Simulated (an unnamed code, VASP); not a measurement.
# CsH in two plane-wave programs

Aim: how closely do two programs agree when they are given the same cell, functional and k mesh? The cell is taken from a series of runs on this material, whose earlier steps may have relaxed, scaled, displaced or heated it; both programs get it as it stands.

Method: plane waves, with VASP 6.6.1 beside it; PBEsol, in the unnamed code.

## (1) Set-up

It takes space group Fm-3m (No. 225, cubic). The conventional cell has a = 6.249 Å, b = 6.249 Å, c = 6.249 Å, α = 90.00°, β = 90.00°, γ = 90.00°. Nearest to Cs lie 6 H at 3.12 Å. Nearest to H lie 6 Cs at 3.12 Å. Farther neighbours are not listed.

## (2) VASP: relaxation of cell and atoms, PBEsol

The relaxed volume is the usual yardstick between codes: in a stiff, nearly cubic crystal its relative difference is about their pressure difference at one cell divided by the bulk modulus.

Lines of VASP's logs that name or quote its potential files are left out.

INCAR

```
SYSTEM = CsH
PREC = Accurate
ENCUT = 500
EDIFF = 1E-07
NELM = 120
ISMEAR = 0
SIGMA = 0.01
LREAL = .FALSE.
ALGO = Normal
GGA = PS
NBANDS = 11
LORBIT = 11
LWAVE = .FALSE.
LCHARG = .FALSE.
ISIF = 3
IBRION = 2
NSW = 80
EDIFFG = -0.005
LASPH = .TRUE.
GGA_COMPAT = .FALSE.
NELMIN = 4
EFERMI = MIDGAP
```

POSCAR

```
CsH
1.0
    0.0000000000      3.1246890000      3.1246890000
    3.1246890000      0.0000000000      3.1246890000
    3.1246890000      3.1246890000      0.0000000000
Cs H
1 1
Direct
    0.0000000000      0.0000000000      0.0000000000
    0.5000000000      0.5000000000      0.5000000000
```

KPOINTS

```
Automatic mesh
0
Gamma
8 8 8
0 0 0
```

The projector-augmented-wave data sets are Cs_sv and H (PBE family, release 64).

Launch:

```console
mpirun -np 1 vasp_std
```

Numbers of over 12 decimals in the logs are rounded to 6 here.

The log of the run:

```text
[banner, memory and clock lines left out]
running    1 mpi-ranks, on    1 nodes
 distrk:  each k-point on    1 cores,    1 groups
 distr:  one band on    1 cores,    1 groups

 POSCAR found type information on POSCAR CsH
 POSCAR found :  2 types and       2 ions
|                                                                             |
|               ----> ADVICE to this user running VASP <----                  |
|                                                                             |
|     You enforced a specific xc type in the INCAR file but a different       |
|     [... a line on the potential file left out ...]
|     I HOPE YOU KNOW WHAT YOU ARE DOING!                                     |
|                                                                             |

 LDA part: xc-table for (Slater+PW92), standard interpolation
 POSCAR, INCAR and KPOINTS ok, starting setup
 FFT: planning ... GRIDC
 FFT: planning ... GRID_SOFT
 FFT: planning ... GRID
 WAVECAR not read
 entering main loop
       N       E                     dE             d eps       ncg     rms          rms(c)
DAV:   1     0.445352558302E+02    0.44535E+02   -0.41817E+03   638   0.735E+02
DAV:   2    -0.155470794723E+01   -0.46090E+02   -0.44381E+02   786   0.119E+02
DAV:   3    -0.531111369209E+01   -0.37564E+01   -0.37506E+01   779   0.368E+01
DAV:   4    -0.534301538292E+01   -0.31902E-01   -0.31900E-01   731   0.400E+00
DAV:   5    -0.534314058289E+01   -0.12520E-03   -0.12520E-03   770   0.256E-01    0.348E+00
DAV:   6    -0.470549075108E+01    0.63765E+00   -0.52413E-01   680   0.308E+00    0.147E+00
DAV:   7    -0.457369311340E+01    0.13180E+00   -0.54050E-01   726   0.282E+00    0.610E-01
DAV:   8    -0.459410945996E+01   -0.20416E-01   -0.62837E-02   671   0.116E+00    0.337E-01
DAV:   9    -0.458835095501E+01    0.57585E-02   -0.11694E-02   752   0.508E-01    0.347E-02
DAV:  10    -0.458855354993E+01   -0.20259E-03   -0.19305E-03   665   0.180E-01    0.297E-02
DAV:  11    -0.458861894376E+01   -0.65394E-04   -0.21948E-04   692   0.682E-02    0.200E-02
DAV:  12    -0.458860612513E+01    0.12819E-04   -0.43394E-05   767   0.330E-02    0.139E-03
DAV:  13    -0.458860699386E+01   -0.86873E-06   -0.47708E-06   712   0.952E-03    0.122E-03
DAV:  14    -0.458860712080E+01   -0.12694E-06   -0.45219E-08   758   0.123E-03    0.526E-04
DAV:  15    -0.458860711315E+01    0.76531E-08   -0.22987E-09   381   0.279E-04
   1 F= -.45886071E+01 E0= -.45886071E+01  d E =-.458861E+01
 curvature:   0.00 expect dE= 0.000E+00 dE for cont linesearch  0.000E+00
 trial: gam= 0.00000 g(F)=  0.450E-62 g(S)=  0.215E-04 ort = 0.000E+00 (trialstep = 0.100E+01)
 search vector abs. value=  0.215E-04
 bond charge predicted
       N       E                     dE             d eps       ncg     rms          rms(c)
DAV:   1    -0.458871126413E+01   -0.10414E-03   -0.17766E-03   647   0.221E-01    0.384E-02
DAV:   2    -0.458864517233E+01    0.66092E-04   -0.85136E-05   644   0.475E-02    0.177E-02
DAV:   3    -0.458862594746E+01    0.19225E-04   -0.66701E-05   673   0.412E-02    0.388E-03
DAV:   4    -0.458862537944E+01    0.56802E-06   -0.38620E-07   685   0.463E-03    0.179E-03
DAV:   5    -0.458862514407E+01    0.23537E-06   -0.91677E-08   651   0.173E-03    0.438E-04
DAV:   6    -0.458862518599E+01   -0.41921E-07   -0.37457E-09   346   0.337E-04
   2 F= -.45886252E+01 E0= -.45886252E+01  d E =-.180728E-04
 trial-energy change:   -0.000018  1 .order   -0.000018   -0.000022   -0.000015
 step:   3.1942(harm=  3.1942)  dis= 0.00000  next Energy=    -4.588641 (dE=-0.344E-04)
 bond charge predicted
       N       E                     dE             d eps       ncg     rms          rms(c)
DAV:   1    -0.458905600501E+01   -0.43086E-03   -0.85503E-03   644   0.485E-01    0.841E-02
DAV:   2    -0.458873714176E+01    0.31886E-03   -0.40846E-04   644   0.104E-01    0.388E-02
DAV:   3    -0.458864491739E+01    0.92224E-04   -0.32023E-04   661   0.901E-02    0.848E-03
DAV:   4    -0.458864352997E+01    0.13874E-05   -0.18359E-06   691   0.101E-02    0.392E-03
DAV:   5    -0.458864305754E+01    0.47244E-06   -0.43809E-07   665   0.377E-03    0.959E-04
DAV:   6    -0.458864314748E+01   -0.89942E-07   -0.17984E-08   355   0.738E-04
   3 F= -.45886431E+01 E0= -.45886431E+01  d E =-.360343E-04
 curvature:  -1.60 expect dE=-0.791E-07 dE for cont linesearch -0.791E-07
 trial: gam=-0.04567 g(F)=  0.197E-61 g(S)=  0.495E-07 ort = 0.103E-05 (trialstep = 0.144E+01)
 search vector abs. value=  0.214E-09
 reached required accuracy - stopping structural energy minimisation
```

Parts of OUTCAR (step 2):

```text
ion  position               nearest neighbor table
   1  0.000  0.000  0.000-
   2  0.500  0.500  0.500-

  LATTYP: Found a face centered cubic cell.
 ALAT       =     6.2493780000

 Subroutine GETGRP returns: Found 48 space group operations
 (whereof 48 operations were pure point group operations)

The static configuration has the point symmetry O_h .

 Found     29 irreducible k-points:

   k-points           NKPTS =     29   k-points in BZ     NKDIM =     29   number of bands    NBANDS=     11

   dimension x,y,z NGX =    32 NGY =   32 NGZ =   32
   dimension x,y,z NGXF=    64 NGYF=   64 NGZF=   64

   ENCUT  =  500.0 eV  36.75 Ry    6.06 a.u.   8.06  8.06  8.06*2*pi/ulx,y,z

   NELECT =      10.0000    total number of electrons

 k-points in reciprocal lattice and weights: Automatic mesh
   0.00000000  0.00000000  0.00000000       0.002
   0.12500000  0.00000000  0.00000000       0.016
   0.25000000  0.00000000  0.00000000       0.016
   0.37500000  0.00000000  0.00000000       0.016
   0.50000000  0.00000000  0.00000000       0.008
   0.12500000  0.12500000  0.00000000       0.012
   0.25000000  0.12500000  0.00000000       0.047
   0.37500000  0.12500000  0.00000000       0.047
   0.50000000  0.12500000  0.00000000       0.047
[...]
-0.37500000  0.50000000  0.12500000       0.023
  -0.25000000  0.50000000  0.25000000       0.012

 average (electrostatic) potential at core
       1 -50.4917       2 -32.3475

 E-fermi :   1.3605

 k-point     1 :       0.0000    0.0000    0.0000
  band No.  band energies     occupation
      1     -21.1521      2.00000
      2      -7.5297      2.00000
      3      -7.5297      2.00000
      4      -7.5297      2.00000
      5      -1.5785      2.00000
      6       5.4466      0.00000
      7       5.4466      0.00000
      8       5.4466      0.00000
      9       6.3322      0.00000
     10       7.3292      0.00000
    ...

 k-point     2 :       0.1250    0.0000    0.0000
  band No.  band energies     occupation
      1     -21.1380      2.00000
      2      -7.7004      2.00000
      3      -7.5461      2.00000
      4      -7.5461      2.00000
      5      -1.3108      2.00000
      6       4.9346      0.00000
      7       5.5680      0.00000
      8       5.5680      0.00000
      9       6.1139      0.00000
     10       6.9795      0.00000
    ...

 k-point     3 :       0.2500    0.0000    0.0000
  band No.  band energies     occupation
      1     -21.1035      2.00000
      2      -8.0712      2.00000
      3      -7.5851      2.00000
      4      -7.5851      2.00000
      5      -0.6786      2.00000
      6       3.8186      0.00000
      7       5.4825      0.00000
      8       5.4825      0.00000
      9       6.2763      0.00000
     10       7.0712      0.00000
    ...

  Total        0.0008274      0.0008274      0.0008274     -0.0000000      0.0000000     -0.0000000
  in kB        0.0216385      0.0216385      0.0216385     -0.0000000      0.0000000     -0.0000000
  external PRESSURE =       0.0216385 kB  Pullay stress =       0.0000000 kB

  energy-cutoff  :      500.00
  volume of cell :       61.26
      direct lattice vectors                 reciprocal lattice vectors
     0.000000000  3.128841168  3.128841168    -0.159803574  0.159803574  0.159803574
     3.128841168  0.000000000  3.128841168     0.159803574 -0.159803574  0.159803574
     3.128841168  3.128841168  0.000000000     0.159803574  0.159803574 -0.159803574

 POSITION                                       TOTAL-FORCE (eV/Angst)
 -----------------------------------------------------------------------------------
      0.00000      0.00000      0.00000         0.000000     -0.000000     -0.000000
      3.12884      3.12884      3.12884        -0.000000      0.000000      0.000000
 -----------------------------------------------------------------------------------
    total drift:                                0.000000     -0.000000     -0.000000

  FREE ENERGIE OF THE ION-ELECTRON SYSTEM (eV)
  ---------------------------------------------------
  free  energy   TOTEN  =        -4.5886431475 eV

  energy  without entropy=       -4.5886431475  energy(sigma->0) =       -4.58864315

 reached required accuracy - stopping structural energy minimisation

 total charge
# of ion       s       p       d       tot
------------------------------------------
    1        1.851   4.680   0.040   6.571
    2        0.478   0.000   0.000   0.479
--------------------------------------------------
tot          2.330   4.680   0.040   7.050

[... 3 further parts left out ...]
```

CONTCAR:

```
CsH
   1.00000000000000
     0.0000000000000000    3.1288411676780834    3.1288411676780834
     3.1288411676780834    0.0000000000000000    3.1288411676780834
     3.1288411676780834    3.1288411676780834    0.0000000000000000
  Cs              H
     1     1
Direct
     0.0000000000000000    0.0000000000000000    0.0000000000000000
     0.5000000000000000    0.5000000000000000    0.5000000000000000
```

## (3) the unnamed code: relaxation of cell and atoms, PBEsol

The unnamed code runs on its PAW soft_1 files.

The same cell, functional and mesh now go to the unnamed code, which takes its cutoff from its data sets.

input.yaml

```yaml
crystal:
  lattice:
    - [0.0, 3.1246890398, 3.1246890398]
    - [3.1246890398, 0.0, 3.1246890398]
    - [3.1246890398, 3.1246890398, 0.0]
  atoms:
    - { symbol: Cs, position: [0.0, 0.0, 0.0] }
    - { symbol: H, position: [0.5, 0.5, 0.5] }
kpoints:
  mp_grid: { grid: [8, 8, 8] }
hamiltonian:
  xc: pbesol
  pseudopotentials: { kind: paw, paw: { folder: soft_1 }, xc_functional: pbe }
scf:
  occupations: { method: fixed }
output:
  forces: true
  stress: true
  eigenvalues: true
relax:
  adjacent_minimum: "off"
  f_tol: 0.001
  max_steps: 60
  cell: { stress_tol: 0.01 }
```

Launch:

```console
dft run input.yaml --threads 4 --pin off --max-ram 10240MiB --backend cpu --events-out ev --progress --plain --runs-dir out
```

The log of the run:

```text
Engine: dft, aarch64-unknown-linux-gnu
Pseudopotentials: kind: paw
Pseudopotential: Cs, paw, valence charge 9, recommended cutoff 420 eV (normal), soft_1/Cs.paw
Pseudopotential: H, paw, valence charge 1, recommended cutoff 420 eV (normal), soft_1/H.paw
Functional definition: PBEsol
  exchange = pbesol_x
  correlation = pbesol_c
Crystal: 2 atoms, lattice volume = 61.017 Å³
Basis set: ecut = 420 eV, 1243 PW (Γ), exchange–correlation on 60×60×60 points (8 copies of the dense FFT grid, shifted against one another)
Bands: 9, of which v1, the nominal top of the filled ones, is band 5 counted from 1 (4 counted from 0)
Symmetry: 48 space group operations
Space group: Fm-3m (ITA 225), of the structure as read, at distance tolerance 3.9e-5 Å
k-points: 29 of 512
Non-local potential: Cs, projectors of the file, l = 0: 3, l = 1: 2, l = 2: 2, l = 3: 2
Non-local potential: H, projectors of the file, l = 0: 2, l = 1: 1
PAW form: soft (Blöchl's): semilocal exchange-correlation on the pseudo side does not see the compensation charge
PAW frozen core: Cs, regenerated for the run's functional, and the local potential with it (the file was generated under x = pbe(κ = 0.804, μ = 0.219515), c = pbe(β = 0.066725))
PAW one-centre angular grid: Cs, 194 points (default); XC on 64 Gauss nodes
PAW one-centre angular grid: H, 110 points (default); XC on 64 Gauss nodes
Initial density: superposition of atomic densities (chi_scale 0.1, normalization cell, long waves kept (reshape's long-wave potential 0.00 eV rms))
Initial wavefunctions: pseudopotential atomic-orbital guess
Functional: x = pbesol(κ = 0.804, μ = 0.123457), c = pbesol(β = 0.046)
SCF iter   1: F=—  HF=-5602.448545 eV  |F-HF|=—  |Δ(HF+E_count)|=         —  Δρ=3.73e-2  dr2=1.45e0  ethr=3.10e-3  ⟨swp⟩=4.3  Hψ=1626  notcnv=0  defer=51
preconditioner: auto → none  [insulator: Δε(μ)=3.336 eV  Ē_g=11.242 eV  n_scr=14 (ndim 8)  ℏωp=13.4 eV  f_vac=0.001  ε∞_Penn≈2.4]
SCF iter   2: F=—  HF=-5601.919552 eV  |F-HF|=—  |Δ(HF+E_count)|=   5.29e-1  Δρ=7.44e-3  dr2=3.76e-2  ethr=3.10e-3  ⟨swp⟩=2.8  Hψ=644  notcnv=0  defer=51
SCF iter   3: F=—  HF=-5601.926762 eV  |F-HF|=—  |Δ(HF+E_count)|=   7.21e-3  Δρ=3.79e-3  dr2=5.69e-3  ethr=3.76e-4  ⟨swp⟩=2.0  Hψ=564  notcnv=0  defer=53
SCF iter   4: F=—  HF=-5601.931124 eV  |F-HF|=—  |Δ(HF+E_count)|=   4.36e-3  Δρ=1.73e-4  dr2=2.59e-5  ethr=5.69e-5  ⟨swp⟩=3.0  Hψ=423  notcnv=0  defer=53
SCF iter   5: F=—  HF=-5601.931175 eV  |F-HF|=—  |Δ(HF+E_count)|=   5.03e-5  Δρ=5.44e-5  dr2=8.63e-7  ethr=2.59e-7  ⟨swp⟩=2.0  Hψ=452  notcnv=0  defer=52
SCF iter   6: F=-5601.931176 eV  HF=-5601.931176 eV  |F-HF|=3.04e-8  |Δ(HF+E_count)|=   1.35e-6  Δρ=9.37e-6  dr2=4.46e-8  ethr=1.00e-9  ⟨swp⟩=8.9  Hψ=2066  notcnv=0
SCF 1 converged in 6 iterations: F = -5601.931176 eV  dr2 = 4.46e-8
  greatest PAW one-centre occupation: 0.928 electrons in one spin orbital (limit 2), on the Cs atom at site 0 (counted from 0), in its partial waves of l = 0
relax step   1: F+E_penalty+E_count = -5601.93117600 eV  Δ(F+E_penalty+E_count) = +0.000e0 eV  max|allowed force component| = 4.174e-30 eV/Å  Δτ_max = 0.0000 Å  P = +0.023 GPa  Ω = 61.017 Å³  (6 SCF iters, dr2 threshold 1.00e-7 eV, accepted)
[...]
relax step   2: F+E_penalty+E_count = -5601.93117470 eV  Δ(F+E_penalty+E_count) = +1.295e-6 eV  max|allowed force component| = 4.396e-31 eV/Å  Δτ_max = 0.0000 Å  P = +0.011 GPa  Ω = 61.084 Å³  energy of the carried Pulay correction = -8.344e-6 eV  (4 SCF iters, dr2 threshold 1.29e-9 eV, accepted)
[...]
relax step   3: F+E_penalty+E_count = -5601.93116887 eV  Δ(F+E_penalty+E_count) = +5.829e-6 eV  max|allowed force component| = 3.225e-31 eV/Å  Δτ_max = 0.0000 Å  P = +0.000 GPa  Ω = 61.150 Å³  energy of the carried Pulay correction = -1.653e-5 eV  (4 SCF iters, dr2 threshold 3.15e-10 eV, accepted)
[...]
relax step   4: F+E_penalty+E_count = -5601.93118813 eV  Δ(F+E_penalty+E_count) = -1.926e-5 eV  max|allowed force component| = 3.944e-31 eV/Å  Δτ_max = 0.0000 Å  P = +0.000 GPa  Ω = 61.150 Å³  stress off target by 4.49e-4 GPa  SCF on the basis re-selected at this cell (its energy is not comparable with the rows above)  (4 SCF iters)
basis re-selected at this cell: Δ(F+E_penalty+E_count) = -1.926e-5 eV, ΔP = +0.000 GPa vs the last step (what re-selecting the basis moved, of the pressure what is left beyond the Pulay correction that the steps carried, after the strain that the cell walked since its last selection, with what the two solves' SCF thresholds leave and, on support functions, any second-order correction that the steps lacked; it is no m [...]
SCF converged after 4 iterations
Free energy (F): -5601.931188 eV
Harris-Foulkes:  -5601.931188 eV  (|F-HF|=6.37e-12)
Internal energy: -5601.931188 eV  (E = F + TS)
E sigma→0 (E₀):  -5601.931188 eV
Fermi energy:    3.731130 eV
--- Per-component energies (eV) ---
  E_band       = -56.466837
  E_kinetic    = 156.891546
  E_local      = -246.745118  (includes V_loc(G=0)·N_el)
  E_nonlocal   = 24.296852
  E_hartree    = 83.428949
  E_xc         = -186.890163
  E_vxc        = -148.961983  (∫ρ·V_xc dr)
  E_paw        = -4977.651254  (= ΣΔE_a)
  E_vpaw       = -8.805212  (= ΣTr[D̂ρ^β])
  E_aug_tail   = -0.000824  (compensation charges beyond the density's cutoff)
  E_ewald      = -455.405341
  E_core_change = 0.144164  (= ΣΔE_core)
  E_smearing   = -0.000000  (= −TS)
  E_closure    = 0.000000  (closes the sum)
  Σ components = -5601.931188   (vs F -5601.931188, Δ=0.00e0)
--- Forces (eV/Å), atoms counted from 1 ---
  atom   1  Cs    -0.00000000     0.00000000     0.00000000
  atom   2  H      0.00000000    -0.00000000    -0.00000000
  max |Σ_I F_I| component: 5.26e-31 eV/Å
--- Stress (GPa, compression-positive) ---
        0.000449      -0.000000      -0.000000
        0.000000       0.000449       0.000000
       -0.000000       0.000000       0.000449
  P = ⅓ Tr σ = 0.0004 GPa (0.004 kbar)
--- Band table (eV; the first three rows and the last of 29) ---
  k-point 0: bands = ["-17.7451", "-4.1150", "-4.1150", "-4.1150", "1.8259", "8.8576", "8.8576", "8.8576", "9.7468"]
  k-point 1: bands = ["-17.7308", "-4.2868", "-4.1315", "-4.1315", "2.0941", "8.3269", "8.9732", "8.9732", "9.4873"]
  k-point 2: bands = ["-17.6961", "-4.6595", "-4.1708", "-4.1708", "2.7256", "7.2112", "8.8819", "8.8819", "9.6000"]
  k-point 28: bands = ["-17.6142", "-4.7137", "-4.7137", "-4.4953", "2.8815", "7.8256", "7.8256", "8.8437", "12.2806"]
--- Relaxed structure (3 steps of the walk, 3 accepted, 1 SCFs on fresh bases) ---
  F+E_penalty+E_count = -5601.93118813 eV   max|allowed force component| = 3.944e-31 eV/Å   (the final SCF, on the basis selected at the relaxed cell)
  cell:  # Å, volume = 61.1496 Å³
    - [0, 3.126953, 3.126953]
    - [3.126953, 0, 3.126953]
    - [3.126953, 3.126953, 0]
  atoms:
    - { symbol: Cs, position: [0, 0, 0] }
    - { symbol: H, position: [0.5, 0.5, 0.5] }
```

The job ended after 1.9 s (4 threads of Arm Neoverse V1, shared host; peak memory 0.32 GiB).

In the SCF lines HF is the Harris–Foulkes energy and dr2 the Hartree energy of the density residual, in eV; the loop may stop once dr2 is under the threshold and the program's other checks hold. Hψ counts applications of the Hamiltonian.

## (4) Comparison

Known differences besides the potentials themselves: fixed occupations in the unnamed code, narrow Gaussian smearing in VASP; the cutoff is 420 eV in the unnamed code and 500 eV in VASP; the unnamed code makes its cores anew for this functional, VASP keeps those of its PBE data sets; the unnamed code adds a Pulay correction to the stress that steers its cell, VASP none. Total energies have different zeros and are not compared.

Both answers:

```
                                         quantity  unnamed  VASP  difference
                                      volume (Å³)   61.15  61.26     -0.18 %
edge a after relaxation, in the typed setting (Å)   4.422  4.425     -0.06 %
```

## (5) Summary of results

* difference in volume (relaxation of cell and atoms, PBEsol): -0.18 %

**Reading.** The difference in volume is -0.18 % (relaxation of cell and atoms, PBEsol), within the 1.2 % picked in this series as the mark of a large difference, as far as the stopping tolerances let one tell. Such differences can come from data sets, numerical settings and the points named under the comparisons, not from the functional's error against experiment.

[Lines on the potential files, build, host, timing and source positions are cut from VASP's logs without a mark.]

[Logs are printed without paths, hosts, clocks, repeated set-up lines and the standing remarks that a program may print on its own settings, such as how far it seeks lower states.]

[Hosts, paths, dates, database ids (printed as entryN), source tags and the programs' standing remarks are cut or masked in the printed files.]

[VASP runs that did not converge can be left out without a line of their own.]
